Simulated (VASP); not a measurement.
# Ga16O25 (a cell with a defect) in VASP: electric field gradients with PBE

Aim: the electric field gradients of Ga16O25 (a cell with a defect) with PBE.

Program: VASP 6.6.1. These are calculated values, not measurements. Logs are shortened: lines on timing, memory, paths and dates and some standing lists are left out, and cuts for length are marked.

## 1. The cell of the first run

The cell holds a defect, 41 atoms: a = 5.399 Å, b = 10.798 Å, c = 10.798 Å, α = 55.86°, β = 55.86°, γ = 55.86°.

## 2. Electric field gradients, PBE, collinear spin

The input, INCAR:

```
PREC = Accurate ; ENCUT = 520
EDIFF = 1E-8 ; ISMEAR = 0
SIGMA = 0.01 ; LREAL = Auto
LASPH = T ; NELM = 150
ALGO = Normal ; ISIF = 2
LWAVE = F ; LCHARG = F
ISPIN = 2 ; MAGMOM = 0 0 0 0 0 0 0 0 0 0 0 0 0 0 0 0 0.01 0.01 0.04 0.04 0 0 0 0 0 0 0 0 0 0.3 0.01 0.01 0.01 0 0.09 0 0.01 0 0 0 0.26
LORBIT = 11 ; NUPDOWN = 1.0
GGA = PE ; LEFG = T
NELECT = 357.0 ; NBANDS = 209
```

The input, KPOINTS:

```
Automatic mesh
0
Gamma
  1 1 1
  0.25 0.25 0.25
```

The input, POSCAR:

```
Ga16O25
1.0
    2.5289754451      1.4601046709      4.5413080054
   -5.0579508901      2.9202093417      9.0826160107
    0.0000000000     -5.8404185822      9.0826160433
Ga O
16 25
Direct
    0.8844594941      0.4277884513      0.4275873457
    0.6731914038      0.3023315402      0.3171924140
    0.1520053143      0.0676634854      0.0713264605
    0.3679126020      0.1725087939      0.1765708261
    0.8492975239      0.4186607114      0.9422890096
    0.6460205450      0.3215099559      0.8233554140
    0.1467705188      0.0737868723      0.5681699614
    0.3558346217      0.1814104344      0.6775128794
    0.8632794808      0.9208669552      0.4281421811
    0.6430571076      0.8212368435      0.3207560145
    0.1288014341      0.5710231581      0.0689160015
    0.3495207959      0.6937774259      0.1466823823
    0.8567443387      0.9316985358      0.9227633409
    0.6510116869      0.8298369525      0.8121196649
    0.1169687330      0.5714185598      0.6107979778
    0.3635554684      0.6819919664      0.6804273246
    0.7523811045      0.2197393648      0.0320835356
    0.4506226662      0.0234894553      0.3745324114
    0.0495756315      0.3729736632      0.2253873639
    0.2663210438      0.2698794820      0.4709418149
    0.9656079247      0.1130578242      0.2758482455
    0.5503807378      0.4690892801      0.1330921631
    0.7452794601      0.2343322952      0.5184858347
    0.4489203805      0.0286116606      0.8716763833
    0.0442481346      0.3686625590      0.7392720774
    0.2546576127      0.2740430200      0.9772928569
    0.9484143522      0.1277458627      0.7719572397
    0.5614258132      0.4738416025      0.6226006149
    0.7526235522      0.7304063369      0.0154485770
    0.2679182626      0.5116812984      0.4377574570
    0.0542101246      0.8727858701      0.2205378374
    0.2533407917      0.7717167330      0.4792439740
    0.9530900732      0.6294144146      0.2649532761
    0.5594399222      0.9708117761      0.1224402164
    0.7522899440      0.7239158528      0.5324989583
    0.4485767485      0.5253080797      0.8770055187
    0.0541945169      0.8797430204      0.7179181021
    0.2586604531      0.7789388867      0.9589026987
    0.9453880218      0.6200029730      0.7925772136
    0.5596681296      0.9762510329      0.6196142122
    0.5031795089      0.5723613241      0.3275854088
```

Potentials or basis: VASP PAW PBE potentials, release 64 (Ga_d, O).

Started as:

```
cat potpaw_PBE.64/Ga_d/POTCAR potpaw_PBE.64/O/POTCAR > POTCAR
mpirun -np 1 vasp_std > vasp.out
```

OUTCAR:

```text
PREC = Accurate
   ENCUT = 520
   EDIFF = 1E-8
   ISMEAR = 0
   LREAL = Auto
   LASPH = T
   NELM = 150
   ISIF = 2
   ISPIN = 2
   LORBIT = 11
   NUPDOWN = 1.0
   GGA = PE
   NELECT = 357.0

 ion  position               nearest neighbor table
   1  0.884  0.428  0.428-  20 1.90  28 1.95  33 1.96  23 2.13  19 2.14  41 2.20
   2  0.673  0.302  0.317-  21 1.87  22 1.94  20 1.96  23 2.06  19 2.08   4 2.90
   3  0.152  0.068  0.071-  24 1.94  31 1.95  17 1.95  21 2.07  34 2.09  26 2.13   4 2.89
   4  0.368  0.173  0.177-  17 1.91  18 1.94  19 2.00  26 2.07  34 2.09  21 2.11   3 2.89   2 2.90

   5  0.849  0.419  0.942-  22 1.92  26 1.95  39 2.00  17 2.05  25 2.08  36 2.12  15 2.80   6 2.89

   6  0.646  0.322  0.823-  27 1.95  26 1.95  28 1.97  25 2.06  36 2.10  17 2.14   5 2.89
   7  0.147  0.074  0.568-  37 1.93  18 1.94  23 2.01  20 2.07  27 2.10  40 2.12   8 2.92
   8  0.356  0.181  0.678-  24 1.93  25 1.95  23 1.97  20 2.10  27 2.11  40 2.13   7 2.92
   9  0.863  0.921  0.428-  21 1.94  40 1.95  32 1.96  35 2.03  31 2.11  18 2.12  10 2.88
  10  0.643  0.821  0.321-  34 1.94  33 1.96  32 1.96  18 2.09  31 2.10  35 2.19   9 2.88
  11  0.129  0.571  0.069-  36 1.92  29 1.92  19 1.94  33 2.09  38 2.19  22 2.23  12 2.83
  12  0.350  0.694  0.147-  38 1.93  31 1.94  29 1.94  41 1.99  33 2.07  22 2.09  14 2.83  11 2.83
[... 6 lines left out ...]
  16  0.364  0.682  0.680-  35 1.91  37 1.93  36 1.94  32 2.11  28 2.17  39 2.17  15 2.77
  17  0.752  0.220  0.032-   4 1.91   3 1.95   5 2.05   6 2.14
  18  0.451  0.023  0.375-   4 1.94   7 1.94  10 2.09   9 2.12
  19  0.050  0.373  0.225-  11 1.94   4 2.00   2 2.08   1 2.14
  20  0.266  0.270  0.471-   1 1.90   2 1.96   7 2.07   8 2.10
  21  0.966  0.113  0.276-   2 1.87   9 1.94   3 2.07   4 2.11
  22  0.550  0.469  0.133-   5 1.92   2 1.94  12 2.09  11 2.23
  23  0.745  0.234  0.518-   8 1.97   7 2.01   2 2.06   1 2.13
  24  0.449  0.029  0.872-   8 1.93   3 1.94  14 2.08  13 2.09
  25  0.044  0.369  0.739-   8 1.95  15 1.95   6 2.06   5 2.08
  26  0.255  0.274  0.977-   5 1.95   6 1.95   4 2.07   3 2.13
  27  0.948  0.128  0.772-  13 1.94   6 1.95   7 2.10   8 2.11
  28  0.561  0.474  0.623-   1 1.95   6 1.97  15 2.06  16 2.17
  29  0.753  0.730  0.015-  11 1.92  12 1.94  14 2.08  13 2.08
  30  0.268  0.512  0.438-  41 1.35  15 1.90
  31  0.054  0.873  0.221-  12 1.94   3 1.95  10 2.10   9 2.11
  32  0.253  0.772  0.479-   9 1.96  10 1.96  15 2.10  16 2.11
  33  0.953  0.629  0.265-  10 1.96   1 1.96  12 2.07  11 2.09
  34  0.559  0.971  0.122-  13 1.94  10 1.94   3 2.09   4 2.09
  35  0.752  0.724  0.532-  16 1.91  15 1.99   9 2.03  10 2.19
  36  0.449  0.525  0.877-  11 1.92  16 1.94   6 2.10   5 2.12
  37  0.054  0.880  0.718-   7 1.93  16 1.93  14 2.07  13 2.10
  38  0.259  0.779  0.959-  12 1.93  13 1.95  14 1.97  11 2.19
  39  0.945  0.620  0.793-  15 1.89  14 1.96   5 2.00  16 2.17
[... 679 lines left out ...]
      0.17331      0.01326      8.68407        -0.022240      0.002783     -0.007893
      0.04218      0.00296      1.95270         0.001396      0.004785     -0.013873
      0.05790      0.00971      4.84136         0.002257     -0.004310      0.015391
      0.03029     -3.04072     16.21791        -0.004030      0.002218      0.012808
      0.00759     -2.92661     13.33215         0.002214     -0.007154     -0.009160
[... 33 lines left out ...]
     -3.52244      0.04923     17.03626        -0.002317     -0.000004     -0.001972
     -1.62245      0.49287     10.45896         0.103634      0.360053      0.202702
 -----------------------------------------------------------------------------------
    total drift:                                0.002240     -0.002935      0.003491

  FREE ENERGIE OF THE ION-ELECTRON SYSTEM (eV)
  ---------------------------------------------------
  free  energy   TOTEN  =      -244.3731756938 eV

  energy  without entropy=     -244.3731756938  energy(sigma->0) =     -244.37317569

 Electric field gradients (V/A^2)
---------------------------------------------------------------------
 ion       V_xx      V_yy      V_zz      V_xy      V_xz      V_yz
---------------------------------------------------------------------
   1     -28.407   -19.861    48.267     3.566     8.538     3.449
   2     -22.614   -13.760    36.375     5.688   -16.859     3.867
   3     -10.789   -13.061    23.850    -3.880    -0.951     2.642
   4       3.834   -24.152    20.318     2.915   -13.326     0.550
   5      -9.784    -6.337    16.120   -14.650     9.573     7.620
   6      -8.856   -10.713    19.570    -9.568     3.951    -9.697
[... 33 lines left out ...]
  40      13.278     0.483   -13.761    -1.825     1.134   -47.358
  41     -31.006   130.023   -99.017    49.784    22.367   157.352
---------------------------------------------------------------------

 Electric field gradients after diagonalization (V/A^2)
 (convention: |V_zz| > |V_xx| > |V_yy|)
----------------------------------------------------------------------
 ion       V_xx      V_yy      V_zz     asymmetry (V_yy - V_xx)/ V_zz
----------------------------------------------------------------------
   1     -30.322   -19.095    49.417       0.227
   2     -29.741   -11.208    40.949       0.453
   3     -16.028    -8.053    24.082       0.331
   4     -24.547    -3.215    27.762       0.768
   5      19.668     6.660   -26.329       0.494
   6     -19.982    -3.787    23.768       0.681
[... 33 lines left out ...]
  40      41.412    13.119   -54.531       0.519
  41    -179.160   -42.708   221.869       0.615
----------------------------------------------------------------------

           NMR quadrupolar parameters

 Cq : quadrupolar parameter    Cq=e*Q*V_zz/h
 eta: asymmetry parameters     (V_yy - V_xx)/ V_zz
 Q  : nuclear electric quadrupole moment in mb (millibarn)
----------------------------------------------------------------------
 ion       Cq(MHz)       eta       Q (mb)
----------------------------------------------------------------------
   1       0.119       0.227       1.000
   2       0.099       0.453       1.000
   3       0.058       0.331       1.000
   4       0.067       0.768       1.000
   5      -0.064       0.494       1.000
   6       0.057       0.681       1.000
[... 33 lines left out ...]
  40      -0.132       0.519       1.000
  41       0.536       0.615       1.000
----------------------------------------------------------------------

 total charge

# of ion       s       p       d       tot
------------------------------------------
    1        0.670   0.680  10.203  11.553
    2        0.683   0.715  10.220  11.618
    3        0.660   0.700  10.228  11.589
    4        0.663   0.702  10.228  11.594
    5        0.662   0.705  10.233  11.600
    6        0.659   0.689  10.220  11.568
[... 33 lines left out ...]
   40        1.558   3.491   0.000   5.049
   41        1.602   3.366   0.000   4.968
--------------------------------------------------
tot         49.693  98.256 163.650 311.599

 magnetization (x)

# of ion       s       p       d       tot
------------------------------------------
    1       -0.000  -0.000   0.001   0.000
    2       -0.000  -0.002  -0.001  -0.003
    3       -0.000   0.000   0.000   0.000
    4        0.000   0.001   0.002   0.004
    5       -0.000  -0.000   0.000  -0.000
    6       -0.000  -0.000   0.000  -0.000
[... 33 lines left out ...]
   40       -0.000   0.004   0.000   0.004
   41        0.005   0.295   0.000   0.300
--------------------------------------------------
tot          0.010   0.838   0.013   0.862
```

Wall time 13 min (1 thread of Intel Xeon Platinum 8259CL at 2.50GHz (Skylake/Cascade Lake), shared host); peak memory 0.8 GiB.

Results:

```
Free energy                                           : -244.3732 eV
Largest force                                         : 0.429 eV/Å
Net moment                                            : 1.00 μB per cell
Site moments                                          : Ga +0.00, -0.00 (each value once); O +0.01, +0.04, +0.03, +0.00, -0.00, +0.35, +0.07, +0.30 (each value once) μB
Largest electric field gradient by atom               : Ga +49.4, +40.9, +24.1, +27.8, -26.3, +23.8, +31.6, +27.2, +23.6, +30.4, +49.2, +26.4, +25.1, -29.5, -58.8, +39.1; O -48.8, -54.7, -53.7, -46.8, -53.6, -62.9, -49.4, -51.6, -54.4, -54.8, -52.2, -57.5, -60.7, +231.2, -58.1, -63.8, -60.0, -49.9, -51.4, -55.1, -52.5, -49.8, -54.5, +221.9 (each value once) V/Å²
Valence electrons inside the program's atomic spheres : Ga 11.55, 11.62, 11.59, 11.60, 11.57, 11.56, 11.54, 11.67, 11.73 (each value once); O 5.06, 5.05, 5.03, 5.07, 5.04, 5.02, 4.97 (each value once)
```

Forces in eV/Å, atoms in the order of the input:
```
Ga  -0.005  0.006  0.011
Ga  -0.022  0.003 -0.008
Ga   0.001  0.005 -0.014
Ga   0.002 -0.004  0.015
Ga  -0.004  0.002  0.013
Ga   0.002 -0.007 -0.009
Ga   0.002 -0.002 -0.010
Ga   0.000  0.002  0.006
Ga  -0.005  0.006  0.011
Ga   0.006 -0.008 -0.008
Ga   0.003  0.000  0.000
Ga   0.005  0.006  0.018
Ga   0.000 -0.001  0.013
Ga   0.001  0.004 -0.016
Ga  -0.005 -0.003 -0.015
Ga   0.002 -0.005  0.009
O   -0.007 -0.003 -0.005
O    0.002 -0.003  0.002
O    0.000  0.000  0.006
O    0.008 -0.001  0.005
O    0.006 -0.001  0.000
O   -0.022 -0.005 -0.003
O   -0.007  0.000  0.008
O   -0.005 -0.001  0.002
O    0.005  0.015 -0.002
O   -0.006  0.007 -0.001
O   -0.001  0.000 -0.003
O    0.000  0.005  0.001
O    0.006 -0.008  0.000
O   -0.074 -0.361 -0.220
O    0.000 -0.004  0.004
O    0.003  0.001 -0.005
O   -0.001 -0.006  0.005
O    0.004 -0.001 -0.002
O    0.003  0.007 -0.006
O    0.009  0.002  0.000
O    0.001  0.005 -0.002
O   -0.002  0.003 -0.023
O   -0.006 -0.015  0.024
O   -0.002  0.000 -0.002
O    0.104  0.360  0.203
```

Electric field gradients, principal values (V/Å²):
| atom | least | middle | greatest (by size) |
| --- | --- | --- | --- |
| 1 Ga | -19.095 | -30.322 | 49.417 |
| 2 Ga | -11.208 | -29.741 | 40.949 |
| 3 Ga | -8.053 | -16.028 | 24.082 |
| 4 Ga | -3.215 | -24.547 | 27.762 |
| 5 Ga | 6.660 | 19.668 | -26.329 |
| 6 Ga | -3.787 | -19.982 | 23.768 |
| 7 Ga | -7.283 | -24.322 | 31.605 |
| 8 Ga | -8.506 | -18.730 | 27.236 |
| 9 Ga | -3.636 | -19.940 | 23.575 |
| 10 Ga | -9.932 | -20.437 | 30.369 |
| 11 Ga | -18.489 | -30.688 | 49.177 |
| 12 Ga | -9.613 | -16.836 | 26.448 |
| 13 Ga | -8.851 | -16.211 | 25.062 |
| 14 Ga | 5.794 | 23.729 | -29.523 |
| 15 Ga | 14.387 | 44.393 | -58.780 |
| 16 Ga | -18.148 | -20.905 | 39.053 |
| 17 O | 0.768 | 48.054 | -48.822 |
| 18 O | 15.339 | 39.386 | -54.725 |
| 19 O | 11.654 | 42.005 | -53.658 |
| 20 O | 2.866 | 43.921 | -46.787 |
| 21 O | 8.150 | 45.432 | -53.581 |
| 22 O | 17.825 | 45.038 | -62.863 |
| 23 O | 12.912 | 36.474 | -49.386 |
| 24 O | 5.669 | 45.945 | -51.614 |
| 25 O | 0.721 | 53.722 | -54.443 |
| 26 O | 5.901 | 48.892 | -54.793 |
| 27 O | 12.087 | 40.066 | -52.153 |
| 28 O | 11.053 | 46.496 | -57.549 |
| 29 O | 5.312 | 55.343 | -60.655 |
| 30 O | -10.009 | -221.191 | 231.200 |
| 31 O | 21.132 | 36.940 | -58.072 |
| 32 O | 17.741 | 46.061 | -63.802 |
| 33 O | 19.551 | 40.432 | -59.983 |
| 34 O | 3.621 | 46.292 | -49.913 |
| 35 O | 11.936 | 39.422 | -51.359 |
| 36 O | 8.960 | 46.169 | -55.128 |
| 37 O | 6.077 | 46.389 | -52.466 |
| 38 O | 10.604 | 44.183 | -54.787 |
| 39 O | 8.690 | 41.068 | -49.759 |
| 40 O | 13.119 | 41.412 | -54.531 |
| 41 O | -42.708 | -179.160 | 221.869 |

Caveat: the k points lie up to 1.17 Å⁻¹ apart; the cell carries a net charge on a neutralising background, which shifts energy and pressure; without QUAD_EFG the Cq values of the log hold for a quadrupole moment of 1 mb, not for the nuclei; the total moment is fixed, so each spin has its own Fermi level.
